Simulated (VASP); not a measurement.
# TaRu (P4/mmm) in VASP: notebook, part 3 of 3

VASP 6.6.1. Earlier steps stand in the parts before.

### Step 6. Single point, r2SCAN (16.19 Å³/atom)

This run uses another cell than the first one, of 16.19 Å³/atom.

POSCAR

```
TaRu
1.0
    3.0735300895      0.0000000000      0.0000000000
    0.0000000000      3.0735300895      0.0000000000
    0.0000000000      0.0000000000      3.4272050445
Ta Ru
1 1
Direct
    0.5000000000      0.5000000000      0.5000000000
    0.0000000000      0.0000000000      0.0000000000
```

INCAR.step1

```
SYSTEM = TaRu
PREC     = Accurate       ! precision mode
ENCUT    = 520            ! plane-wave cutoff, eV
ISMEAR   = 0              ! smearing method
SIGMA    = 0.1            ! smearing width, eV
LREAL    = .False.        ! projectors in reciprocal space
LASPH    = .True.         ! aspherical terms in the spheres
NELM     = 80             ! most SCF steps
NBANDS   = 20             ! bands
GGA      = PE             ! functional
ALGO     = Normal         ! electronic algorithm
EDIFF    = 1E-4           ! SCF threshold, eV
LWAVE    = .True.         ! write WAVECAR
LCHARG   = .False.        ! write CHGCAR
```

INCAR.step2

```
SYSTEM = TaRu
PREC     = Accurate       ! precision mode
ENCUT    = 520            ! plane-wave cutoff, eV
EDIFF    = 1E-6           ! SCF threshold, eV
ISMEAR   = 0              ! smearing method
SIGMA    = 0.1            ! smearing width, eV
LREAL    = .False.        ! projectors in reciprocal space
LASPH    = .True.         ! aspherical terms in the spheres
NELM     = 80             ! most SCF steps
ALGO     = Normal         ! electronic algorithm
ISIF     = 2              ! what is computed and relaxed
LWAVE    = .False.        ! write WAVECAR
LCHARG   = .False.        ! write CHGCAR
METAGGA  = R2SCAN         ! meta-GGA
LMIXTAU  = .True.       
NBANDS   = 20             ! bands
ISTART   = 1
```

KPOINTS

```
Automatic mesh
0
Gamma
  14 14 12
  0 0 0
```

Potentials or basis: VASP PAW PBE potentials, release 64 (Ta_pv, Ru_pv).

Command:

```console
$ cat potpaw_PBE.64/Ta_pv/POTCAR potpaw_PBE.64/Ru_pv/POTCAR > POTCAR
$ cp INCAR.step1 INCAR
$ mpirun -np 1 vasp_std > vasp.out
$ cp INCAR.step2 INCAR
$ mpirun -np 1 vasp_std > vasp.out
```

OUTCAR:

```text
SYSTEM = TaRu
   PREC = Accurate
   ENCUT = 520
   EDIFF = 1E-6
   ISMEAR = 0
   LREAL = .False.
   LASPH = .True.
   NELM = 80
   ISIF = 2
   METAGGA = R2SCAN
   ISTART = 1

 ion  position               nearest neighbor table
   1  0.500  0.500  0.500-   2 2.77   2 2.77   2 2.77   2 2.77   2 2.77   2 2.77   2 2.77   2 2.77

   2  0.000  0.000  0.000-   1 2.77   1 2.77   1 2.77   1 2.77   1 2.77   1 2.77   1 2.77   1 2.77

  LATTYP: Found a simple tetragonal cell.
 ALAT       =     3.0735300895
 C/A-ratio  =     1.1150712519

  Lattice vectors:

 A1 = (   3.0735300895,   0.0000000000,   0.0000000000)
 A2 = (   0.0000000000,   3.0735300895,   0.0000000000)
 A3 = (   0.0000000000,   0.0000000000,   3.4272050445)

Analysis of symmetry for initial positions (statically):
=====================================================================
 Subroutine PRICEL returns:
 Original cell was already a primitive cell.

 Routine SETGRP: Setting up the symmetry group for a
 simple tetragonal supercell.

 Subroutine GETGRP returns: Found 16 space group operations
 (whereof 16 operations were pure point group operations)
 out of a pool of 16 trial point group operations.

The static configuration has the point symmetry D_4h.

Analysis of symmetry for dynamics (positions and initial velocities):
=====================================================================
 Subroutine PRICEL returns:
 Original cell was already a primitive cell.

 Routine SETGRP: Setting up the symmetry group for a
 simple tetragonal supercell.

 Subroutine GETGRP returns: Found 16 space group operations
 (whereof 16 operations were pure point group operations)
 out of a pool of 16 trial point group operations.

The dynamic configuration has the point symmetry D_4h.

 Subroutine INISYM returns: Found 16 space group operations
 (whereof 16 operations are pure point group operations),
[... 105 lines left out ...]
   TEBEG  =    0.0;   TEEND  =   0.0 temperature during run
   PSTRESS=    0.0 pullay stress
   NELECT =      25.0000    total number of electrons
   NUPDOWN=      -1.0000    fix difference up-down
   EMIN   =  10.00;   EMAX   =-10.00  energy-range for DOS
   EFERMI =   0.00;   METHOD = LEGACY
   ISMEAR =     0;   SIGMA  =   0.10  broadening in eV -4-tet -1-fermi 0-gaus
   EFERMI_NEDOS =   21; number of points for ismear=-14 and -15
   IALGO  =     38    algorithm
   IMIX   =      4    mixing-type and parameters
     AMIX     =   0.40;   BMIX     =  1.00
     AMIX_MAG =   1.60;   BMIX_MAG =  1.00
  volume/ion in A,a.u.               =      16.19       109.24
  Fermi-wavevector in a.u.,A,eV,Ry     =   1.501930  2.838237 30.691956  2.255795
  Thomas-Fermi vector in A             =   2.613237
   LORBIT       =      0    0 simple, 1 ext, 2 COOP (PROOUT), +10 PAW based schemes
   METAGGA = R2SCAN    functional components
   LHFCALC =     F    Hartree Fock is set to
   AEXX    =    0.0000 exact exchange contribution
   IVDW    =     0    specifies the selected vdW correction
   LEPSILON=     F    determine dielectric tensor
   LRPA    =     F    only Hartree local field effects (RPA)
 non-spin polarized calculation
 Gauss-broadening in eV      SIGMA  =   0.10
  energy-cutoff  :      520.00
  volume of cell :       32.38
 maximum number of plane-waves:       890
 NGX is ok and might be reduce to    24
   NGX = 11   NGY = 11   NGZ = 13

 number of electron      25.0000007 magnetization

 Free energy of the ion-electron system (eV)
  ---------------------------------------------------
  ext. energy  EPLUGINS =         0.00000000
  ---------------------------------------------------
  free energy    TOTEN  =       -74.69326108 eV

  energy without entropy =      -74.68493012  energy(sigma->0) =      -74.68909560

 E-fermi :   8.9608     XC(G=0): -14.3364

 val. band max:        8.9532165390   @ k =   0.0714   0.0000   0.1667
 cond. band min:       8.9626051604   @ k =   0.0000   0.0000   0.5000
 fundamental gap:      0.0093886215
 Fermi energy:         8.9607711824

 k-point     1 :       0.0000    0.0000    0.0000
  band No.  band energies     occupation
      1     -35.3485      2.00000
      2     -35.3234      2.00000
      3     -35.3234      2.00000
      4     -27.2481      2.00000
      5     -27.1121      2.00000
      6     -27.1121      2.00000
[... 541 lines left out ...]
     19      17.6635      0.00000
     20      19.1968      0.00000

 [... further k-points ...]
[... 5 lines left out ...]
  --------------------------------------------------------------------------------------
  -------------------------------------------------------------------------------------
  Total       -1.3353003     -1.3353003     -1.2846956      0.0000000      0.0000000     -0.0000000
  in kB      -66.0806804    -66.0806804    -63.5763795      0.0000000      0.0000000     -0.0000000
  external PRESSURE =     -65.2459134 kB  Pullay stress =       0.0000000 kB

 VOLUME and BASIS-vectors are now :
 -----------------------------------------------------------------------------
  energy-cutoff  :      520.00
  volume of cell :       32.38
      direct lattice vectors                 reciprocal lattice vectors
     3.073530090  0.000000000  0.000000000     0.325358780  0.000000000  0.000000000
     0.000000000  3.073530090  0.000000000     0.000000000  0.325358780  0.000000000
     0.000000000  0.000000000  3.427205044     0.000000000  0.000000000  0.291782951

 POSITION                                       TOTAL-FORCE (eV/Angst)
 -----------------------------------------------------------------------------------
      1.53677      1.53677      1.71360         0.000000      0.000000      0.000000
      0.00000      0.00000      0.00000         0.000000      0.000000      0.000000
 -----------------------------------------------------------------------------------
    total drift:                                0.000000      0.000000     -0.000000

  FREE ENERGIE OF THE ION-ELECTRON SYSTEM (eV)
  ---------------------------------------------------
  free  energy   TOTEN  =       -74.6932610784 eV

  energy  without entropy=      -74.6849301202  energy(sigma->0) =      -74.68909560
```

It took 2.3 min on 1 thread of Intel Xeon 6975P-C (Granite Rapids), shared host; peak memory 0.28 GiB.

Results:

```
Free energy            : -74.6933 eV
Pressure               : -6.5 GPa
Band gap on the k mesh : zero (an odd number of electrons rules out a gap without spin polarisation)
```

Levels at points of the mesh, in eV from the Fermi level:
| k point | band 9 | band 10 | band 11 | band 12 | band 13 | band 14 | band 15 | band 16 |
| --- | --- | --- | --- | --- | --- | --- | --- | --- |
| (0.00, 0.00, 0.00) | -5.67 | -2.42 | -2.42 | -1.56 | 0.52 | 1.93 | 4.38 | 4.43 |
| (0.50, 0.00, 0.00) | -3.56 | -2.73 | -2.12 | -1.96 | -1.27 | -0.70 | 0.59 | 1.75 |
| (0.50, 0.50, 0.00) | -4.67 | -4.67 | 0.39 | 1.20 | 1.20 | 1.26 | 3.08 | 4.62 |
| (0.00, 0.00, 0.50) | -3.86 | -2.51 | -1.90 | -1.90 | -0.93 | 0.00 | 0.87 | 0.87 |
| (0.50, 0.00, 0.50) | -3.54 | -3.46 | -0.82 | 0.34 | 0.42 | 0.67 | 1.13 | 4.33 |
| (0.50, 0.50, 0.50) | -3.60 | -3.26 | -2.63 | -2.63 | -0.30 | 0.42 | 3.90 | 5.22 |

Caveat: the cell stands under tension; the PAW data sets were made with another functional, which shifts forces and pressure a little; spin-orbit coupling is left out, which moves the levels of the heavy elements.

### Step 7. Summary

| cell | gap on the mesh (eV) | pressure (GPa) |
| --- | --- | --- |
| a = 2.982, b = 2.982, c = 3.323 Å, 2 atoms | none | 20.5 |
| a = 3.013, b = 3.013, c = 3.359 Å, 2 atoms | none | 10.0 |
| a = 3.043, b = 3.043, c = 3.394 Å, 2 atoms | none | 1.1 |
| a = 3.074, b = 3.074, c = 3.427 Å, 2 atoms | none | -6.5 |

Alike in all rows: task single point; level r2SCAN; potentials or basis VASP PAW PBE potentials, release 64 (Ta_pv, Ru_pv); no spin polarisation; k mesh 14 × 14 × 12; cutoff (eV) 520; smearing gaussian 0.1 eV.

Caveats: the PAW data sets were made with another functional, which shifts forces and pressure a little; spin-orbit coupling is left out, which moves the levels of the heavy elements; the cell stands under pressure (at least some runs); the cell stands under tension (at least some runs).

Total energies depend on the potentials used, so only differences within one code and one set of settings carry meaning.

The gap in the log of VASP goes by the Fermi energy; the results here count the filled bands.